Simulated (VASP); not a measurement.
# Zn2SeS in VASP: work function with PBE

Aim: the work function of Zn2SeS with PBE.

Program: VASP 6.6.1. These are calculated values, not measurements. Logs are shortened: lines on timing, memory, paths and dates and some standing lists are left out, and cuts for length are marked.

### 1 The undisturbed slab

The cell holds a slab with vacuum, 8 atoms: a = 3.907 Å, b = 3.907 Å, c = 25.438 Å, α = 90.00°, β = 90.00°, γ = 120.00°.

### 2 Work function, PBE (the (0 0 1) slab of Zn2SeS, cut from the database cell, not relaxed)

File INCAR:

```
PREC     = Accurate       # precision mode
ENCUT    = 520            # plane-wave cutoff, eV
EDIFF    = 1E-6           # SCF threshold, eV
ISMEAR   = 0              # smearing method
SIGMA    = 0.05           # smearing width, eV
LREAL    = F              # projectors in reciprocal space
LASPH    = T              # aspherical terms in the spheres
NELM     = 80             # most SCF steps
ALGO     = Fast           # electronic algorithm
ISIF     = 2              # what is computed and relaxed
LWAVE    = F              # write WAVECAR
LCHARG   = T              # write CHGCAR
LDIPOL   = T            
IDIPOL   = 3            
DIPOL    = 0.5 0.5 0.498
GGA      = PE             # functional
LELF     = T              # ELF
LVHAR    = T            
LVACPOTAV= T
```

File KPOINTS:

```
regular mesh
0
Gamma
  8 8 1
```

File POSCAR:

```
Zn2SeS
1.0
    3.9074992688      0.0000000000      0.0000000000
   -1.9537496344      3.3839936320      0.0000000000
    0.0000000000      0.0000000000     25.4384165432
S Zn Se
2 4 2
Direct
    0.0000000000      0.0000000000      0.2948296718
    0.6666666667      0.3333333333      0.5457750538
    0.3333333333      0.6666666667      0.3232065103
    0.6666666667      0.3333333333      0.4542249462
    0.0000000000      0.0000000000      0.5741518923
    0.3333333334      0.6666666667      0.7051703282
    0.3333333333      0.6666666667      0.4196821237
    0.0000000000      0.0000000000      0.6706275057
```

Potentials or basis: VASP PAW PBE potentials, release 64 (S, Zn, Se).

Launch:

```bash
$ cat potpaw_PBE.64/S/POTCAR potpaw_PBE.64/Zn/POTCAR potpaw_PBE.64/Se/POTCAR > POTCAR
$ mpirun -np 1 vasp_std > vasp.out
```

OUTCAR:

```text
PREC = Accurate
   ENCUT = 520
   EDIFF = 1E-6
   ISMEAR = 0
   LREAL = F
   LASPH = T
   NELM = 80
   ISIF = 2
   GGA = PE

 ion  position               nearest neighbor table
   1  0.000  0.000  0.295-   3 2.37   3 2.37   3 2.37
   2  0.667  0.333  0.546-   4 2.33   5 2.37   5 2.37   5 2.37
   3  0.333  0.667  0.323-   1 2.37   1 2.37   1 2.37   7 2.45
   4  0.667  0.333  0.454-   2 2.33   7 2.42   7 2.42   7 2.42
   5  0.000  0.000  0.574-   2 2.37   2 2.37   2 2.37   8 2.45
   6  0.333  0.667  0.705-   8 2.42   8 2.42   8 2.42
   7  0.333  0.667  0.420-   4 2.42   4 2.42   4 2.42   3 2.45
   8  0.000  0.000  0.671-   6 2.42   6 2.42   6 2.42   5 2.45

  LATTYP: Found a hexagonal cell.
 ALAT       =     3.9074992688
 C/A-ratio  =     6.5101526048

  Lattice vectors:

 A1 = (   3.9074992688,   0.0000000000,   0.0000000000)
 A2 = (  -1.9537496344,   3.3839936320,   0.0000000000)
 A3 = (   0.0000000000,   0.0000000000,  25.4384165432)

Analysis of symmetry for initial positions (statically):
=====================================================================
 Subroutine PRICEL returns:
 Original cell was already a primitive cell.

 Routine SETGRP: Setting up the symmetry group for a
 hexagonal supercell.

 Subroutine GETGRP returns: Found  6 space group operations
 (whereof  6 operations were pure point group operations)
 out of a pool of 24 trial point group operations.

The static configuration has the point symmetry C_3v.

Analysis of symmetry for dynamics (positions and initial velocities):
=====================================================================
 Subroutine PRICEL returns:
 Original cell was already a primitive cell.

 Routine SETGRP: Setting up the symmetry group for a
 hexagonal supercell.

 Subroutine GETGRP returns: Found  6 space group operations
 (whereof  6 operations were pure point group operations)
 out of a pool of 24 trial point group operations.

The dynamic configuration has the point symmetry C_3v.

 Subroutine INISYM returns: Found  6 space group operations
 (whereof  6 operations are pure point group operations),
 and found     1 'primitive' translations

----------------------------------------------------------------------------------------

                                     Primitive cell

  volume of cell :     336.3710

  direct lattice vectors                    reciprocal lattice vectors
     3.907499269  0.000000000  0.000000000     0.255918154  0.147754415  0.000000000
    -1.953749634  3.383993632  0.000000000     0.000000000  0.295508830  0.000000000
     0.000000000  0.000000000 25.438416543     0.000000000  0.000000000  0.039310623

  length of vectors
     3.907499269  3.907499269 25.438416543     0.295508830  0.295508830  0.039310623

  position of ions in fractional coordinates (direct lattice)
     0.000000000  0.000000000  0.294829672
     0.666666667  0.333333333  0.545775054
     0.333333333  0.666666667  0.323206510
     0.666666667  0.333333333  0.454224946
     0.000000000  0.000000000  0.574151892
     0.333333333  0.666666667  0.705170328
     0.333333333  0.666666667  0.419682124
     0.000000000  0.000000000  0.670627506

  ion indices of the primitive-cell ions
   primitive index   ion index
                 1           1
                 2           2
                 3           3
                 4           4
                 5           5
                 6           6
                 7           7
                 8           8

----------------------------------------------------------------------------------------

 KPOINTS: regular mesh

Automatic generation of k-mesh.
 Grid dimensions read from file:
 generate k-points for:    8    8    1

 Generating k-lattice:

  Cartesian coordinates                     Fractional coordinates (reciprocal lattice)
     0.031989769  0.018469302  0.000000000     0.125000000 -0.000000000  0.000000000
     0.000000000  0.036938604  0.000000000     0.000000000  0.125000000  0.000000000
     0.000000000  0.000000000  0.039310623     0.000000000  0.000000000  1.000000000

  Length of vectors
     0.036938604  0.036938604  0.039310623

  Shift w.r.t. Gamma in fractional coordinates (k-lattice)
     0.000000000  0.000000000  0.000000000

 Subroutine IBZKPT returns following result:
 ===========================================

 Found     10 irreducible k-points:

 Following reciprocal coordinates:
            Coordinates               Weight
  0.000000  0.000000  0.000000      1.000000
  0.125000  0.000000  0.000000      6.000000
  0.250000  0.000000  0.000000      6.000000
  0.375000  0.000000  0.000000      6.000000
  0.500000  0.000000  0.000000      3.000000
  0.125000  0.125000  0.000000      6.000000
  0.250000  0.125000  0.000000     12.000000
  0.375000  0.125000  0.000000     12.000000
  0.250000  0.250000  0.000000      6.000000
  0.375000  0.250000  0.000000      6.000000
   k-points           NKPTS =     10   k-points in BZ     NKDIM =     10   number of bands    NBANDS=     43
   number of dos      NEDOS =    301   number of ions     NIONS =      8
   total plane-waves  NPLWV = 172800
   dimension x,y,z NGX =    30 NGY =   30 NGZ =  192
   dimension x,y,z NGXF=    60 NGYF=   60 NGZF=  384
   ions per type =               2   4   2
   NGX,Y,Z   is equivalent  to a cutoff of  12.76, 12.76, 12.55 a.u.
   NGXF,Y,Z  is equivalent  to a cutoff of  25.53, 25.53, 25.10 a.u.
 SYSTEM =  unknown system
   PREC   = accura    normal or accurate (medium, high low for compatibility)
   ISTART =      0    job   : 0-new  1-cont  2-samecut
   ICHARG =      2    charge: 1-file 2-atom 10-const
   ISPIN  =      1    spin polarized calculation?
   LNONCOLLINEAR =      F non collinear calculations
   LSORBIT =      F    spin-orbit coupling
   LASPH  =      T    aspherical Exc in radial PAW
   ENCUT  =  520.0 eV  38.22 Ry    6.18 a.u.   7.27  7.27 47.30*2*pi/ulx,y,z
   NELM   =     80;   NELMIN=  2; NELMDL= -5     # of ELM steps
   EDIFF  = 0.1E-05   stopping-criterion for ELM
   LREAL  =      F    real-space projection
   EDIFFG = 0.1E-04   stopping-criterion for IOM
   NSW    =      0    number of steps for IOM
   IBRION =     -1    ionic relax: 0-MD 1-quasi-New 2-CG
   NFREE  =      0    steps in history (QN), initial steepest desc. (CG)
   ISIF   =      2    stress and relaxation
   ISYM   =      2    0-nonsym 1-usesym 2-fastsym
   POTIM  = 0.5000    time-step for ionic-motion
   TEBEG  =    0.0;   TEEND  =   0.0 temperature during run
   PSTRESS=    0.0 pullay stress
   NELECT =      72.0000    total number of electrons
   NUPDOWN=      -1.0000    fix difference up-down
   EMIN   =  10.00;   EMAX   =-10.00  energy-range for DOS
   EFERMI =   0.00;   METHOD = LEGACY
   ISMEAR =     0;   SIGMA  =   0.05  broadening in eV -4-tet -1-fermi 0-gaus
   EFERMI_NEDOS =   21; number of points for ismear=-14 and -15
   IALGO  =     68    algorithm
   IMIX   =      4    mixing-type and parameters
     AMIX     =   0.40;   BMIX     =  1.00
     AMIX_MAG =   1.60;   BMIX_MAG =  1.00
  volume/ion in A,a.u.               =      42.05       283.74
  Fermi-wavevector in a.u.,A,eV,Ry     =   0.979293  1.850596 13.048199  0.959016
  Thomas-Fermi vector in A             =   2.110135
   LORBIT       =      0    0 simple, 1 ext, 2 COOP (PROOUT), +10 PAW based schemes
   GGA     = PE    functional components
   LHFCALC =     F    Hartree Fock is set to
   AEXX    =    0.0000 exact exchange contribution
   IVDW    =     0    specifies the selected vdW correction
   LEPSILON=     F    determine dielectric tensor
   LRPA    =     F    only Hartree local field effects (RPA)
 non-spin polarized calculation
 RMM-DIIS sequential band-by-band and
 Gauss-broadening in eV      SIGMA  =   0.05
  energy-cutoff  :      520.00
  volume of cell :      336.37
 maximum number of plane-waves:      9113
 NGX is ok and might be reduce to    30
   NGX = 15   NGY = 15   NGZ = 95

 dipolmoment           0.000000      0.000000      0.072691 electrons x Angstroem

 number of electron      71.9999949 magnetization

 dipolmoment           0.000000      0.000000     -0.286575 electrons x Angstroem

 Free energy of the ion-electron system (eV)
  ---------------------------------------------------
  ext. energy  EPLUGINS =         0.00000000
  ---------------------------------------------------
  free energy    TOTEN  =       -23.56921584 eV

  energy without entropy =      -23.56100816  energy(sigma->0) =      -23.56511200

 E-fermi :  -1.1210     XC(G=0):  -5.3425

 val. band max:       -1.1352981953   @ k =   0.1250   0.0000   0.0000
 cond. band min:      -1.0870304364   @ k =   0.2500   0.0000   0.0000
 fundamental gap:      0.0482677589
 Fermi energy:        -1.1210323924

 k-point     1 :       0.0000    0.0000    0.0000
  band No.  band energies     occupation
      1     -16.2361      2.00000
      2     -15.2505      2.00000
      3     -14.2573      2.00000
      4     -12.7012      2.00000
      5      -9.7151      2.00000
      6      -9.7151      2.00000
[... 35 lines left out ...]
     42       5.0487      0.00000
     43       5.5400      0.00000

 k-point     2 :       0.1250    0.0000    0.0000
  band No.  band energies     occupation
      1     -16.1499      2.00000
      2     -15.1748      2.00000
      3     -14.1766      2.00000
      4     -12.6256      2.00000
      5      -9.7119      2.00000
      6      -9.6968      2.00000
[... 35 lines left out ...]
     42       4.3753      0.00000
     43       5.7357      0.00000

 k-point     3 :       0.2500    0.0000    0.0000
  band No.  band energies     occupation
      1     -15.9273      2.00000
      2     -14.9827      2.00000
      3     -13.9698      2.00000
      4     -12.4334      2.00000
      5      -9.6928      2.00000
      6      -9.6559      2.00000
[... 275 lines left out ...]
      6      -9.5135      2.00000
[... 35 lines left out ...]
     42       3.7783      0.00000
     43       5.2581      0.00000

 k-point    10 :       0.3750    0.2500    0.0000
  band No.  band energies     occupation
      1     -15.4941      2.00000
      2     -14.6254      2.00000
      3     -13.5728      2.00000
      4     -12.0742      2.00000
      5      -9.6512      2.00000
      6      -9.4994      2.00000
[... 35 lines left out ...]
     42       3.6400      0.00000
     43       5.2051      0.00000

------------------------ aborting loop because EDIFF is reached ----------------------------------------

  FORCE on cell =-STRESS in cart. coord.  units (eV):
  Direction    XX          YY          ZZ          XY          YZ          ZX
  --------------------------------------------------------------------------------------
  -------------------------------------------------------------------------------------
  Total        0.7957779      0.7957779      3.8819674      0.0000000      0.0000000      0.0000000
  in kB        3.7903902      3.7903902     18.4902996      0.0000000      0.0000000      0.0000000
  external PRESSURE =       8.6903600 kB  Pullay stress =       0.0000000 kB

 VOLUME and BASIS-vectors are now :
 -----------------------------------------------------------------------------
  energy-cutoff  :      520.00
  volume of cell :      336.37
      direct lattice vectors                 reciprocal lattice vectors
     3.907499269  0.000000000  0.000000000     0.255918154  0.147754415  0.000000000
    -1.953749634  3.383993632  0.000000000     0.000000000  0.295508830  0.000000000
     0.000000000  0.000000000 25.438416543     0.000000000  0.000000000  0.039310623

 POSITION                                       TOTAL-FORCE (eV/Angst)
 -----------------------------------------------------------------------------------
      0.00000      0.00000      7.50000         0.000000     -0.000000      0.224109
      1.95375      1.12800     13.88365         0.000000     -0.000000      0.639597
     -0.00000      2.25600      8.22186         0.000000      0.000000     -0.832650
      1.95375      1.12800     11.55476        -0.000000      0.000000     -0.518330
      0.00000      0.00000     14.60551         0.000000     -0.000000     -0.709756
      0.00000      2.25600     17.93842         0.000000      0.000000     -0.232976
     -0.00000      2.25600     10.67605         0.000000     -0.000000      0.574483
      0.00000      0.00000     17.05970        -0.000000     -0.000000      0.855522
 -----------------------------------------------------------------------------------
    total drift:                               -0.000002     -0.000001     -0.000739

  FREE ENERGIE OF THE ION-ELECTRON SYSTEM (eV)
  ---------------------------------------------------
  free  energy   TOTEN  =       -23.5692158408 eV

  energy  without entropy=      -23.5610081558  energy(sigma->0) =      -23.56511200

 vacuum level on the upper side and lower side of the slab         1.937         5.861
```

It took 5 min on 1 thread of Intel Xeon 6975P-C (Granite Rapids), shared host; peak memory 0.51 GiB.

Results:

* Free energy: -23.5692 eV
* Largest force: 0.856 eV/Å
* Band gap on the k mesh: none (metal or under the smearing width)
* Work function of the upper face: 3.06 eV
* Work function of the lower face: 6.98 eV

Forces on the atoms (eV/Å):
```
S    0.000  0.000  0.224
S    0.000  0.000  0.640
Zn   0.000  0.000 -0.833
Zn   0.000  0.000 -0.518
Zn   0.000  0.000 -0.710
Zn   0.000  0.000 -0.233
Se   0.000  0.000  0.574
Se   0.000  0.000  0.856
```

Levels at points of the mesh, in eV from the Fermi level:
```csv
k point,band 34,band 35,band 36,band 37,band 38,band 39
"(0.00, 0.00, 0.00)",-0.46,-0.05,0.21,0.21,1.29,1.59
"(0.50, 0.00, 0.00)",-1.68,-0.83,-0.36,0.05,1.64,2.25
```
